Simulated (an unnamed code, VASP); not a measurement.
**GaN in two plane-wave programs**

Aim: how closely do two programs agree when they are given the same cell, functional and k mesh?

Method: plane waves, with VASP 6.6.1 beside it; single point at LDA, in the unnamed code.

### 1. Starting point

The structure is cubic, space group F-43m (No. 216). Conventional cell: a = 4.507 Å, b = 4.507 Å, c = 4.507 Å, α = 90.00°, β = 90.00°, γ = 90.00°. Nearest to Ga lie 4 N at 1.95 Å. Nearest to N lie 4 Ga at 1.95 Å. Farther neighbours and most contacts between anions are not listed.

As a file:

```
Ga N
1.0
     0.00000    2.25350    2.25350
     2.25350    0.00000    2.25350
     2.25350    2.25350    0.00000
Ga N
1 1
Direct
  0.00000 0.00000 0.00000
  0.25000 0.25000 0.25000
```

### 2. VASP: single point, LDA

With cell and atoms fixed, the geometry can't cause a difference; cores, projectors, grids and the points listed under the comparison can.

Lines of VASP's logs that name or quote its potential files are left out.

File INCAR:

```
SYSTEM = GaN
PREC = Accurate
ENCUT = 420
EDIFF = 1E-08
NELM = 100
ISMEAR = 0
SIGMA = 0.01
LREAL = .FALSE.
ALGO = Normal
GGA = CA
NBANDS = 15
LORBIT = 11
LWAVE = .TRUE.
LCHARG = .FALSE.
KPAR = 4
```

File POSCAR:

```
GaN
1.0
    0.0000000000      2.2535006075      2.2535006075
    2.2535006075      0.0000000000      2.2535006075
    2.2535006075      2.2535006075      0.0000000000
Ga N
1 1
Direct
    0.0000000000      0.0000000000      0.0000000000
    0.2500000000      0.2500000000      0.2500000000
```

File KPOINTS:

```
Automatic mesh
0
Gamma
6 6 6
0 0 0
```

The projector-augmented-wave data sets are Ga_d and N (PBE family, release 64).

Launch:

```console
mpirun -np 4 vasp_std
```

Numbers of over 12 decimals in the logs are rounded to 6 here.

Output:

```text
[banner, memory and clock lines left out]
running    4 mpi-ranks, on    1 nodes
 distrk:  each k-point on    1 cores,    4 groups
 distr:  one band on    1 cores,    1 groups

 POSCAR found type information on POSCAR GaN
 POSCAR found :  2 types and       2 ions
|                                                                             |
|               ----> ADVICE to this user running VASP <----                  |
|                                                                             |
|     You enforced a specific xc type in the INCAR file but a different       |
|     [... a line on the potential file left out ...]
|     I HOPE YOU KNOW WHAT YOU ARE DOING!                                     |
|                                                                             |

 LDA part: xc-table for (Slater(with rela. corr.)+CA(PZ))
 , standard interpolation
 POSCAR, INCAR and KPOINTS ok, starting setup
 FFT: planning ... GRIDC
 FFT: planning ... GRID_SOFT
 FFT: planning ... GRID
 WAVECAR not read
 entering main loop
       N       E                     dE             d eps       ncg     rms          rms(c)
DAV:   1     0.626834005899E+02    0.62683E+02   -0.84952E+03   543   0.189E+03
DAV:   2    -0.116067074094E+02   -0.74290E+02   -0.69402E+02   536   0.279E+02
DAV:   3    -0.158108680912E+02   -0.42042E+01   -0.41881E+01   529   0.635E+01
DAV:   4    -0.158581173391E+02   -0.47249E-01   -0.47238E-01   641   0.701E+00
DAV:   5    -0.158588563553E+02   -0.73902E-03   -0.73901E-03   529   0.796E-01    0.725E+00
DAV:   6    -0.140394779463E+02    0.18194E+01   -0.47847E+00   720   0.432E+01    0.277E+00
DAV:   7    -0.140145657903E+02    0.24912E-01   -0.25733E-01   529   0.592E+00    0.175E+00
DAV:   8    -0.139913295193E+02    0.23236E-01   -0.70730E-02   515   0.260E+00    0.752E-01
DAV:   9    -0.139878023900E+02    0.35271E-02   -0.10626E-02   648   0.204E+00    0.241E-01
DAV:  10    -0.139880004019E+02   -0.19801E-03   -0.12570E-03   575   0.461E-01    0.177E-01
DAV:  11    -0.139879143842E+02    0.86018E-04   -0.26720E-04   756   0.336E-01    0.385E-02
DAV:  12    -0.139879150636E+02   -0.67946E-06   -0.18489E-05   515   0.399E-02    0.139E-02
DAV:  13    -0.139879153089E+02   -0.24530E-06   -0.24773E-06   613   0.149E-02    0.174E-02
DAV:  14    -0.139879150502E+02    0.25873E-06   -0.47890E-07   536   0.587E-03    0.323E-03
DAV:  15    -0.139879150449E+02    0.52510E-08   -0.31489E-08   564   0.163E-03
   1 F= -.13987915E+02 E0= -.13987915E+02  d E =-.272879E-27
 writing wavefunctions
```

OUTCAR, selected parts (step 2):

```text
ion  position               nearest neighbor table
   1  0.000  0.000  0.000-   2 1.95   2 1.95   2 1.95   2 1.95
   2  0.250  0.250  0.250-   1 1.95   1 1.95   1 1.95   1 1.95

  LATTYP: Found a face centered cubic cell.
 ALAT       =     4.5070012150

 Subroutine GETGRP returns: Found 24 space group operations
 (whereof 24 operations were pure point group operations)

The static configuration has the point symmetry T_d .

 Found     16 irreducible k-points:

   k-points           NKPTS =     16   k-points in BZ     NKDIM =     16   number of bands    NBANDS=     15

   dimension x,y,z NGX =    24 NGY =   24 NGZ =   24
   dimension x,y,z NGXF=    48 NGYF=   48 NGZF=   48

   ENCUT  =  420.0 eV  30.87 Ry    5.56 a.u.   5.33  5.33  5.33*2*pi/ulx,y,z

   NELECT =      18.0000    total number of electrons

 k-points in reciprocal lattice and weights: Automatic mesh
   0.00000000  0.00000000  0.00000000       0.005
   0.16666667  0.00000000  0.00000000       0.037
   0.33333333  0.00000000  0.00000000       0.037
   0.50000000  0.00000000  0.00000000       0.019
   0.16666667  0.16666667  0.00000000       0.028
   0.33333333  0.16666667  0.00000000       0.111
   0.50000000  0.16666667  0.00000000       0.111
  -0.33333333  0.16666667  0.00000000       0.111
  -0.16666667  0.16666667  0.00000000       0.056
[...]
-0.33333333  0.33333333  0.16666667       0.111
  -0.33333333  0.50000000  0.16666667       0.056

 average (electrostatic) potential at core
       1 -63.2174       2 -62.1502

 E-fermi :   5.0216

 k-point     1 :       0.0000    0.0000    0.0000
  band No.  band energies     occupation
    ...
      5      -8.1881      2.00000
      6      -8.1881      2.00000
      7       4.9481      2.00000
      8       4.9481      2.00000
      9       4.9481      2.00000
     10       6.6810      0.00000
     11      15.0605      0.00000
     12      15.0605      0.00000
     13      15.0605      0.00000
     14      22.2651      0.00000
    ...

 k-point     2 :       0.1667    0.0000    0.0000
  band No.  band energies     occupation
    ...
      5      -8.1897      2.00000
      6      -8.1897      2.00000
      7       2.6662      2.00000
      8       4.6725      2.00000
      9       4.6725      2.00000
     10       8.2524      0.00000
     11      14.0195      0.00000
     12      15.4218      0.00000
     13      15.4218      0.00000
     14      21.5314      0.00000
    ...

 k-point     3 :       0.3333    0.0000    0.0000
  band No.  band energies     occupation
    ...
      5      -8.1670      2.00000
      6      -7.6825      2.00000
      7      -0.4494      2.00000
      8       4.1831      2.00000
      9       4.1831      2.00000
     10       9.3320      0.00000
     11      13.4361      0.00000
     12      15.4151      0.00000
     13      15.4151      0.00000
     14      20.3605      0.00000
    ...

  Total       -1.1346480     -1.1346480     -1.1346480     -0.0000000      0.0000000      0.0000000
  in kB      -79.4270990    -79.4270990    -79.4270990     -0.0000000      0.0000000      0.0000000
  external PRESSURE =     -79.4270990 kB  Pullay stress =       0.0000000 kB

  energy-cutoff  :      420.00
  volume of cell :       22.89
      direct lattice vectors                 reciprocal lattice vectors
     0.000000000  2.253500607  2.253500607    -0.221877020  0.221877020  0.221877020
     2.253500607  0.000000000  2.253500607     0.221877020 -0.221877020  0.221877020
     2.253500607  2.253500607  0.000000000     0.221877020  0.221877020 -0.221877020

 POSITION                                       TOTAL-FORCE (eV/Angst)
 -----------------------------------------------------------------------------------
      0.00000      0.00000      0.00000         0.000000     -0.000000      0.000000
      1.12675      1.12675      1.12675        -0.000000      0.000000     -0.000000
 -----------------------------------------------------------------------------------
    total drift:                                0.000002      0.000002      0.000002

  FREE ENERGIE OF THE ION-ELECTRON SYSTEM (eV)
  ---------------------------------------------------
  free  energy   TOTEN  =       -13.9879150449 eV

  energy  without entropy=      -13.9879150449  energy(sigma->0) =      -13.98791504

 total charge
# of ion       s       p       d       tot
------------------------------------------
    1        0.794   0.899  10.179  11.871
    2        1.216   2.478   0.000   3.694
--------------------------------------------------
tot          2.009   3.378  10.179  15.565

[... 3 further parts left out ...]
```

The run ends at a pressure of -7.94 GPa.

### 3. The unnamed code: single point, LDA

The unnamed code runs on its default PAW (the set named soft_2) files.

The same cell, functional (in two slightly different forms), mesh and smearing now go to the unnamed code, which takes its cutoff from its data sets.

File input.yaml:

```yaml
crystal:
  lattice:
    - [0.0, 2.2535006075, 2.2535006075]
    - [2.2535006075, 0.0, 2.2535006075]
    - [2.2535006075, 2.2535006075, 0.0]
  atoms:
    - { symbol: Ga, position: [0.0, 0.0, 0.0] }
    - { symbol: "N", position: [0.25, 0.25, 0.25] }
hamiltonian:
  xc: lda
  pseudopotentials: { kind: paw }
kpoints:
  mp_grid: { grid: [6, 6, 6] }
scf:
  occupations: { method: gaussian, width: 0.01 }
  n_extra_bands: 4
output:
  forces: true
  stress: true
  eigenvalues: true
```

Launch:

```console
dft run input.yaml --threads 2 --pin off --max-ram 4608MiB --backend cpu --events-out ev --progress --plain --runs-dir out
```

Output:

```text
scf.n_extra_bands = 4 over 9 filled bands (N_el = 18.0): the run solves 13 bands
Engine: dft, aarch64-unknown-linux-gnu
Pseudopotentials: kind: paw
Pseudopotential: Ga, paw, valence charge 13, recommended cutoff 420 eV (normal), Ga.paw
Pseudopotential: N, paw, valence charge 5, recommended cutoff 420 eV (normal), N.paw
Functional definition: SPW92
  exchange = slater_x
  correlation = pw_c
Crystal: 2 atoms, lattice volume = 22.888 Å³
Basis set: ecut = 420 eV, 459 PW (Γ)
Bands: 13, of which v1, the nominal top of the filled ones, is band 9 counted from 1 (8 counted from 0)
Symmetry: 24 space group operations
Space group: F-43m (ITA 216), of the structure as read, at distance tolerance 2.8e-5 Å
k-points: 16 of 216 (time reversal used)
Non-local potential: Ga, projectors of the file, l = 0: 2, l = 1: 2, l = 2: 3, l = 3: 1
Non-local potential: N, projectors of the file, l = 0: 2, l = 1: 2, l = 2: 1
PAW form: soft (Blöchl's): semilocal exchange-correlation on the pseudo side does not see the compensation charge
PAW frozen core: Ga, regenerated for the run's functional, and the local potential with it (the file was generated under x = pbe(κ = 0.804, μ = 0.219515), c = pbe(β = 0.066725))
PAW frozen core: N, regenerated for the run's functional, and the local potential with it (the file was generated under x = pbe(κ = 0.804, μ = 0.219515), c = pbe(β = 0.066725))
PAW one-centre angular grid: Ga, 590 points (default); XC on 64 Gauss nodes
PAW one-centre angular grid: N, 110 points (default); XC on 64 Gauss nodes
Initial density: superposition of atomic densities (neutral atoms: chi_scale 0, normalization atom), corrected by the library's trained network
Initial wavefunctions: pseudopotential atomic-orbital guess
Functional: x = slater, c = lda
SCF iter   1: F=—  HF=-4082.073318 eV  |F-HF|=—  |Δ(HF+E_count)|=         —  Δρ=1.29e-2  dr2=3.67e-2  ethr=1.77e-3  ⟨swp⟩=5.1  Hψ=1107  notcnv=0
preconditioner: auto → none  [insulator: Δε(μ)=1.625 eV  Ē_g=18.628 eV  σ=0.010 eV  W_gap=1.00  n_scr=8 (ndim 8)  ℏωp=32.9 eV  f_vac=0.001  D(μ)=0.00/eV (n_scr^D=0)  ε∞_Penn≈4.1]
SCF iter   2: F=—  HF=-4082.063943 eV  |F-HF|=—  |Δ(HF+E_count)|=   9.38e-3  Δρ=4.60e-3  dr2=5.13e-3  ethr=2.04e-4  ⟨swp⟩=2.0  Hψ=396  notcnv=0
SCF iter   3: F=—  HF=-4082.062582 eV  |F-HF|=—  |Δ(HF+E_count)|=   1.36e-3  Δρ=1.44e-3  dr2=1.79e-4  ethr=2.85e-5  ⟨swp⟩=2.8  Hψ=380  notcnv=0
SCF iter   4: F=—  HF=-4082.062432 eV  |F-HF|=—  |Δ(HF+E_count)|=   1.50e-4  Δρ=3.89e-4  dr2=1.02e-5  ethr=9.94e-7  ⟨swp⟩=2.1  Hψ=411  notcnv=0
SCF iter   5: F=—  HF=-4082.062433 eV  |F-HF|=—  |Δ(HF+E_count)|=   6.93e-7  Δρ=2.33e-5  dr2=6.54e-8  ethr=5.67e-8  ⟨swp⟩=2.6  Hψ=325  notcnv=0
SCF iter   6: F=-4082.062433 eV  HF=-4082.062433 eV  |F-HF|=1.04e-9  |Δ(HF+E_count)|=   3.89e-9  Δρ=3.97e-6  dr2=2.59e-9  ethr=3.63e-10  ⟨swp⟩=4.1  Hψ=680  notcnv=0
SCF 1 converged in 6 iterations: F = -4082.062433 eV  dr2 = 2.59e-9
  greatest PAW one-centre occupation: 0.996 electrons in one spin orbital (limit 2), on the Ga atom at site 0 (counted from 0), in its partial waves of l = 2
SCF converged after 6 iterations
Free energy (F): -4082.062433 eV
Harris-Foulkes:  -4082.062433 eV  (|F-HF|=1.04e-9)
Internal energy: -4082.062433 eV  (E = F + TS)
E sigma→0 (E₀):  -4082.062433 eV
Fermi energy:    10.149635 eV
--- Per-component energies (eV) ---
  E_band       = -13.093221
  E_kinetic    = 246.517863
  E_local      = -1953.324937  (includes V_loc(G=0)·N_el)
  E_nonlocal   = 477.486829
  E_hartree    = 895.586489
  E_xc         = -127.665073
  E_vxc        = -133.983423  (∫ρ·V_xc dr)
  E_paw        = -2035.037294  (= ΣΔE_a)
  E_vpaw       = -440.963704  (= ΣTr[D̂ρ^β])
  E_aug_tail   = 0.000119  (compensation charges beyond the density's cutoff)
  E_ewald      = -1587.434954
  E_core_change = 1.808524  (= ΣΔE_core)
  E_smearing   = -0.000000  (= −TS)
  E_closure    = 0.000000  (closes the sum)
  Σ components = -4082.062433   (vs F -4082.062433, Δ=0.00e0)
--- Forces (eV/Å), atoms counted from 1 ---
  atom   1  Ga     0.00000000    -0.00000000    -0.00000000
  atom   2  N     -0.00000000    -0.00000000    -0.00000000
  max |Σ_I F_I| component: 3.24e-17 eV/Å
--- Stress (GPa, compression-positive) ---
       -6.527903       0.000000      -0.000000
        0.000000      -6.527903       0.000000
       -0.000000       0.000000      -6.527903
  P = ⅓ Tr σ = -6.5279 GPa (-65.279 kbar)
--- Band table (eV; the first three rows and the last of 16) ---
  k-point 0: bands = [... 5 lower, -3.9910, 9.2848, 9.2848, 9.2848, 11.0145, 19.3984, 19.3984, 19.3984]
  k-point 1: bands = [... 5 lower, -3.9925, 7.0013, 9.0099, 9.0099, 12.5891, 18.3563, 19.7564, 19.7564]
  k-point 2: bands = [... 5 lower, -3.4386, 3.8893, 8.5234, 8.5234, 13.6644, 17.7733, 19.7455, 19.7455]
  k-point 15: bands = [... 5 lower, -1.8907, 3.3664, 5.8075, 5.8121, 14.4853, 17.0220, 20.3880, 20.4987]
```

Run time: 0.49 s. Hardware: 2 threads of Arm Neoverse V1, shared host; peak memory 0.26 GiB.

In the SCF lines HF is the Harris–Foulkes energy and dr2 the Hartree energy of the density residual, in eV; the loop may stop once dr2 is under the threshold and the program's other checks hold. Hψ counts applications of the Hamiltonian.

The run ends at a pressure of -6.53 GPa.

### 4. Comparison

Known differences besides the PAW data sets themselves: the two LDA forms differ slightly; the unnamed code makes its cores anew for this functional, VASP keeps those of its PBE data sets. Total energies have different zeros and are not compared.

Compared:

| quantity | unnamed code | VASP | difference |
| --- | --- | --- | --- |
| pressure (GPa) | -6.53 | -7.94 | +1.41 |
| gap on the k mesh (eV) | 1.730 | 1.733 | -0.003 |

The unnamed code's pressure holds a Pulay correction of 0.65 GPa; VASP's holds none.

### 5. Further runs

The difference is large enough to ask for its cause, so further runs change the set-up of one program at a time, as the table lists.

| run | difference in pressure (GPa) |
| --- | --- |
| as above | 1.4 |
| cores kept as stored, as VASP does, whose cores stay as stored | 1.6 |
| unnamed code's larger PAW set (cutoff 1300 eV) | 1.6 |
| norm-conserving potentials (cutoff 1143 eV) | 1.2 |

Wall times of the further runs, in the table's order: the unnamed code 0.45 s, the unnamed code 2.7 s and the unnamed code 1.2 s, on 2 threads of Arm Neoverse V1, shared host.

### 6. Summary of results

* difference in pressure (single point, LDA): 1.4 GPa

What this shows: The difference in pressure is 1.4 GPa (single point, LDA), beyond the 1 GPa picked in this series as the mark of a large difference. For single point, LDA: no further run halves the difference in pressure; only the unnamed code's side was varied, and the unnamed code's runs with other potentials lie closer to each other than to VASP, which for this quantity points to VASP's side; this was not tested here. Differences of this kind measure data sets and numerical settings, not the functional's error against experiment.

[Lines on the potential files, build, host, timing and source positions are cut from VASP's logs without a mark.]

[Logs are printed without paths, hosts, clocks, repeated set-up lines and the standing remarks that a program may print on its own settings, such as how far it seeks lower states.]

[Hosts, paths, dates, database ids (printed as entryN), source tags and the programs' standing remarks are cut or masked in the printed files.]
